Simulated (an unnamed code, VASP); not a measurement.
## Ca5Si3 (I4/mcm): VASP beside the unnamed code

Wanted: the spread between two codes on one cell, functional and k mesh. The cell is taken from a series of runs on this material, whose earlier steps may have relaxed, scaled, displaced or heated it; both programs get it as it stands.

Calculated with the unnamed code; plane waves, with VASP 6.6.1 beside it; PBE.

### Step 1. Set-up

It takes space group I4/mcm (No. 140, tetragonal). The conventional cell has a = 7.654 Å, b = 7.654 Å, c = 14.776 Å, α = 90.00°, β = 90.00°, γ = 90.00°. Nearest to Ca lie 5 Si at 3.04 to 3.25 Å. Ca has 6 Si at 3.09 to 3.69 Å and 8 Ca at 3.48 Å nearest. Si has 1 Si at 2.43 Å and 8 Ca at 3.04 to 3.09 Å nearest. Nearest to Si lie 10 Ca at 3.25 to 3.69 Å. Farther neighbours are not listed.

### Step 2. The unnamed code: relaxation of cell and atoms, PBE

The unnamed code runs on its default PAW (the set named soft_2) files.

The relaxed volume is the usual yardstick between codes: in a stiff, nearly cubic crystal its relative difference is about their pressure difference at one cell divided by the bulk modulus.

input.yaml

```yaml
crystal:
  lattice:
    - [-3.8269151, 3.8269151, 7.3877947]
    - [3.8269151, -3.8269151, 7.3877947]
    - [3.8269151, 3.8269151, -7.3877947]
  atoms:
    - { symbol: Ca, position: [0.04153178, 0.18038989, 0.5] }
    - { symbol: Ca, position: [0.54153178, 0.04153178, 0.86114189] }
    - { symbol: Ca, position: [0.18038989, 0.68038989, 0.13885811] }
    - { symbol: Ca, position: [0.45846822, 0.95846822, 0.13885811] }
    - { symbol: Ca, position: [0.68038989, 0.54153178, 0.5] }
    - { symbol: Ca, position: [0.95846822, 0.81961011, 0.5] }
    - { symbol: Ca, position: [0.31961011, 0.45846822, 0.5] }
    - { symbol: Ca, position: [0.81961011, 0.31961011, 0.86114189] }
    - { symbol: Ca, position: [0.5, 0.5, 0.0] }
    - { symbol: Ca, position: [0.0, 0.0, 0.0] }
    - { symbol: Si, position: [0.11210096, 0.61210096, 0.72420192] }
    - { symbol: Si, position: [0.61210096, 0.88789904, 0.5] }
    - { symbol: Si, position: [0.38789904, 0.11210096, 0.5] }
    - { symbol: Si, position: [0.88789904, 0.38789904, 0.27579808] }
    - { symbol: Si, position: [0.75, 0.75, 0.0] }
    - { symbol: Si, position: [0.25, 0.25, 0.0] }
basis:
  ecutwfc: 420
  xc_grid: 2
hamiltonian:
  xc: pbe
kpoints:
  mp_grid: { grid: [7, 7, 7] }
scf:
  occupations: { method: fermi_dirac, width: 0.05 }
  max_iter: 150
output:
  forces: true
  stress: true
relax:
  f_tol: 0.01
  max_steps: 60
  cell: {}
checkpoint:
  write: "../pbe.run"
  compress: false
  write_wavefunctions: false
  write_every: 100000
```

Run with:

```sh
$ dft run input.yaml --threads 1 --pin off --max-ram 2355MiB --backend cpu --events-out ev --progress --plain --runs-dir out
```

Numbers of over 12 decimals in the logs are rounded to 6 here.

Output:

```text
Engine: dft, x86_64-unknown-linux-gnu
Pseudopotentials: kind: paw
Pseudopotential: Ca, paw, valence charge 10, recommended cutoff 420 eV (normal), Ca.paw
Pseudopotential: Si, paw, valence charge 4, recommended cutoff 420 eV (normal), Si.paw
Functional definition: PBE
  parameter kappa = 0.804
  parameter beta = 0.066725
  exchange = pbe_x(kappa = kappa, mu = beta*pi^2/3)
  correlation = pbe_c(beta = beta)
Crystal: 16 atoms, lattice volume = 432.785 Å³
Basis set: ecut = 420 eV, 8477 PW (Γ), exchange–correlation on 128×128×128 points (8 copies of the dense FFT grid, shifted against one another)
Bands: 78, of which v1, the nominal top of the filled ones, is band 62 counted from 1 (61 counted from 0)
Symmetry: 16 space group operations
Space group: I4/mcm (ITA 140), of the structure as read, at distance tolerance 7.6e-5 Å
k-points: 40 of 343
Non-local potential: Ca, projectors of the file, l = 0: 3, l = 1: 2, l = 2: 2
Non-local potential: Si, projectors of the file, l = 0: 2, l = 1: 2, l = 2: 2
PAW form: soft (Blöchl's): semilocal exchange-correlation on the pseudo side does not see the compensation charge
PAW one-centre angular grid: Ca, 110 points (default); XC on 64 Gauss nodes
PAW one-centre angular grid: Si, 110 points (default); XC on 64 Gauss nodes
Initial density: superposition of atomic densities (neutral atoms: chi_scale 0, normalization atom), corrected by the library's trained network
Initial wavefunctions: pseudopotential atomic-orbital guess
Functional: x = pbe(κ = 0.804, μ = 0.219515), c = pbe(β = 0.066725)
SCF iter   1: F=—  HF=-21991.414630 eV  |F-HF|=—  |Δ(HF+E_count)|=         —  Δρ=3.67e-3  dr2=3.76e-1  ethr=1.77e-3  ⟨swp⟩=11.2  Hψ=15848  notcnv=0  defer=10
preconditioner: auto → Kerker (q_TF=auto, 2.215 Å⁻¹)  [metal: Δε(μ)=0.044 eV  Ē_g=4.537 eV  σ=0.050 eV  W_gap=0.22  n_scr=68 (ndim 8)  ℏωp=11.8 eV  f_vac=0.000  D(μ)=2.76/eV (n_scr^D=10)]
SCF iter   2: F=—  HF=-21991.387957 eV  |F-HF|=—  |Δ(HF+E_count)|=   2.67e-2  Δρ=2.60e-3  dr2=2.25e-1  ethr=3.03e-4  ⟨swp⟩=2.1  Hψ=3880  notcnv=0  defer=69
SCF iter   3: F=—  HF=-21991.344468 eV  |F-HF|=—  |Δ(HF+E_count)|=   4.35e-2  Δρ=7.25e-4  dr2=1.43e-2  ethr=1.81e-4  ⟨swp⟩=3.0  Hψ=4249  notcnv=0  defer=90
SCF iter   4: F=—  HF=-21991.342288 eV  |F-HF|=—  |Δ(HF+E_count)|=   2.18e-3  Δρ=2.48e-4  dr2=6.34e-4  ethr=1.15e-5  ⟨swp⟩=2.0  Hψ=3623  notcnv=0  defer=90
SCF iter   5: F=—  HF=-21991.342259 eV  |F-HF|=—  |Δ(HF+E_count)|=   2.95e-5  Δρ=5.97e-5  dr2=5.46e-5  ethr=5.11e-7  ⟨swp⟩=2.0  Hψ=3720  notcnv=0  defer=90
SCF iter   6: F=—  HF=-21991.341746 eV  |F-HF|=—  |Δ(HF+E_count)|=   5.12e-4  Δρ=2.04e-5  dr2=3.27e-6  ethr=4.41e-8  ⟨swp⟩=2.8  Hψ=5213  notcnv=0  defer=126
SCF iter   7: F=—  HF=-21991.341747 eV  |F-HF|=—  |Δ(HF+E_count)|=   2.06e-7  Δρ=5.76e-6  dr2=3.33e-7  ethr=2.64e-9  ⟨swp⟩=2.0  Hψ=3878  notcnv=0  defer=126
SCF iter   8: F=-21991.341746 eV  HF=-21991.341746 eV  |F-HF|=9.09e-9  |Δ(HF+E_count)|=   2.49e-8  Δρ=2.00e-6  dr2=3.29e-8  ethr=8.06e-11  ⟨swp⟩=4.0  Hψ=8942  notcnv=0
SCF 1 converged in 8 iterations: F = -21991.341746 eV  dr2 = 3.29e-8
  greatest PAW one-centre occupation: 0.995 electrons in one spin orbital (limit 2), on the Ca atom at site 9 (counted from 0), in its partial waves of l = 0
relax step   1: F+E_penalty+E_count = -21991.34174647 eV  Δ(F+E_penalty+E_count) = +0.000e0 eV  max|allowed force component| = 1.128e-1 eV/Å  Δτ_max = 0.0000 Å  P = -0.045 GPa  Ω = 432.785 Å³  (8 SCF iters, dr2 threshold 1.00e-7 eV, accepted)
[...]
relax step   2: F+E_penalty+E_count = -21991.34970414 eV  Δ(F+E_penalty+E_count) = -7.958e-3 eV  max|allowed force component| = 6.076e-2 eV/Å  Δτ_max = 0.0408 Å  P = +0.078 GPa  Ω = 428.988 Å³  energy of the carried Pulay correction = +2.515e-4 eV  (6 SCF iters, dr2 threshold 7.95e-7 eV, accepted)
[...]
relax step   3: F+E_penalty+E_count = -21991.35385914 eV  Δ(F+E_penalty+E_count) = -4.155e-3 eV  max|allowed force component| = 9.173e-4 eV/Å  Δτ_max = 0.0151 Å  P = +0.012 GPa  Ω = 430.599 Å³  energy of the carried Pulay correction = +1.446e-4 eV  (6 SCF iters, dr2 threshold 2.31e-7 eV, accepted)
[...]
relax step   4: F+E_penalty+E_count = -21991.35372119 eV  Δ(F+E_penalty+E_count) = +1.379e-4 eV  max|allowed force component| = 9.297e-4 eV/Å  Δτ_max = 0.0000 Å  P = +0.012 GPa  Ω = 430.599 Å³  stress off target by 3.61e-2 GPa  SCF on the basis re-selected at this cell (its energy is not comparable with the rows above)  (5 SCF iters)
basis re-selected at this cell: Δ(F+E_penalty+E_count) = +1.379e-4 eV, ΔP = -0.000 GPa vs the last step (what re-selecting the basis moved, of the pressure what is left beyond the Pulay correction that the steps carried, after the strain that the cell walked since its last selection, with what the two solves' SCF thresholds leave and, on support functions, any second-order correction that the steps lacked; it is no m [...]
SCF converged after 5 iterations
Free energy (F): -21991.353721 eV
Harris-Foulkes:  -21991.353721 eV  (|F-HF|=2.18e-11)
Internal energy: -21991.292493 eV  (E = F + TS)
E sigma→0 (E₀):  -21991.323107 eV
Entropy (-TS):   -0.061229 eV (-3.827 meV/atom)
Fermi energy:    6.602125 eV
--- Per-component energies (eV) ---
  E_band       = -1437.726360
  E_kinetic    = 3015.978713
  E_local      = -8008.273177  (includes V_loc(G=0)·N_el)
  E_nonlocal   = 790.730715
  E_hartree    = 2706.669896
  E_xc         = -1701.936063
  E_vxc        = -1990.358319  (∫ρ·V_xc dr)
  E_paw        = -11659.030214  (= ΣΔE_a)
  E_vpaw       = -659.144198  (= ΣTr[D̂ρ^β])
  E_aug_tail   = -0.000024  (compensation charges beyond the density's cutoff)
  E_ewald      = -7135.432338
  E_smearing   = -0.061229  (= −TS)
  E_closure    = -0.000000  (closes the sum)
  Σ components = -21991.353721   (vs F -21991.353721, Δ=0.00e0)
--- Forces (eV/Å), atoms counted from 1 ---
  atom   1  Ca    -0.00057916     0.00057916     0.00000578
  atom   2  Ca     0.00057916     0.00057916     0.00000578
  atom   3  Ca    -0.00057916    -0.00057916     0.00000578
  atom   4  Ca    -0.00057916    -0.00057916    -0.00000578
  atom   5  Ca     0.00057916    -0.00057916     0.00000578
  atom   6  Ca     0.00057916    -0.00057916    -0.00000578
  atom   7  Ca    -0.00057916     0.00057916    -0.00000578
  atom   8  Ca     0.00057916     0.00057916    -0.00000578
  atom   9  Ca     0.00000000    -0.00000000    -0.00000000
  atom  10  Ca     0.00000000     0.00000000    -0.00000000
  atom  11  Si     0.00092973     0.00092973     0.00000000
  atom  12  Si    -0.00092973     0.00092973    -0.00000000
  atom  13  Si     0.00092973    -0.00092973     0.00000000
  atom  14  Si    -0.00092973    -0.00092973     0.00000000
  atom  15  Si    -0.00000000     0.00000000     0.00000000
  atom  16  Si    -0.00000000     0.00000000     0.00000000
  max |Σ_I F_I| component: 1.86e-17 eV/Å
--- Stress (GPa, compression-positive) ---
       -0.000528       0.000000       0.000000
        0.000000      -0.000528       0.000000
       -0.000000      -0.000000       0.036067
  P = ⅓ Tr σ = 0.0117 GPa (0.117 kbar)
--- Relaxed structure (3 steps of the walk, 3 accepted, 1 SCFs on fresh bases) ---
  F+E_penalty+E_count = -21991.35372119 eV   max|allowed force component| = 9.297e-4 eV/Å   (the final SCF, on the basis selected at the relaxed cell)
  cell:  # Å, volume = 430.5990 Å³
    - [-3.817447, 3.817447, 7.386980]
    - [3.817447, -3.817447, 7.386980]
    - [3.817447, 3.817447, -7.386980]
  atoms:
    - { symbol: Ca, position: [0.038960, 0.179808, 0.5] }
    - { symbol: Ca, position: [0.538960, 0.038960, 0.859152] }
    - { symbol: Ca, position: [0.179808, 0.679808, 0.140848] }
    - { symbol: Ca, position: [0.461040, 0.961040, 0.140848] }
    - { symbol: Ca, position: [0.679808, 0.538960, 0.5] }
    - { symbol: Ca, position: [0.961040, 0.820192, 0.5] }
    - { symbol: Ca, position: [0.320192, 0.461040, 0.5] }
    - { symbol: Ca, position: [0.820192, 0.320192, 0.859152] }
    - { symbol: Ca, position: [0.5, 0.5, 0] }
    - { symbol: Ca, position: [0, 0, 0] }
    - { symbol: Si, position: [0.112580, 0.612580, 0.725161] }
    - { symbol: Si, position: [0.612580, 0.887420, 0.5] }
    - { symbol: Si, position: [0.387420, 0.112580, 0.500000] }
    - { symbol: Si, position: [0.887420, 0.387420, 0.274839] }
    - { symbol: Si, position: [0.750000, 0.750000, 0] }
    - { symbol: Si, position: [0.25, 0.25, 0] }
```

It took 1.9 min on 1 thread of AMD EPYC 9R45 (Zen 5), shared host; peak memory 1.3 GiB.

(Part 1 of 2 ends here.)

[Lines on the potential files, build, host, timing and source positions are cut from VASP's logs without a mark.]

[Logs are printed without paths, hosts, clocks, repeated set-up lines and the standing remarks that a program may print on its own settings, such as how far it seeks lower states.]

[Hosts, paths, dates, database ids (printed as entryN), source tags and the programs' standing remarks are cut or masked in the printed files.]

[VASP runs that did not converge can be left out without a line of their own.]
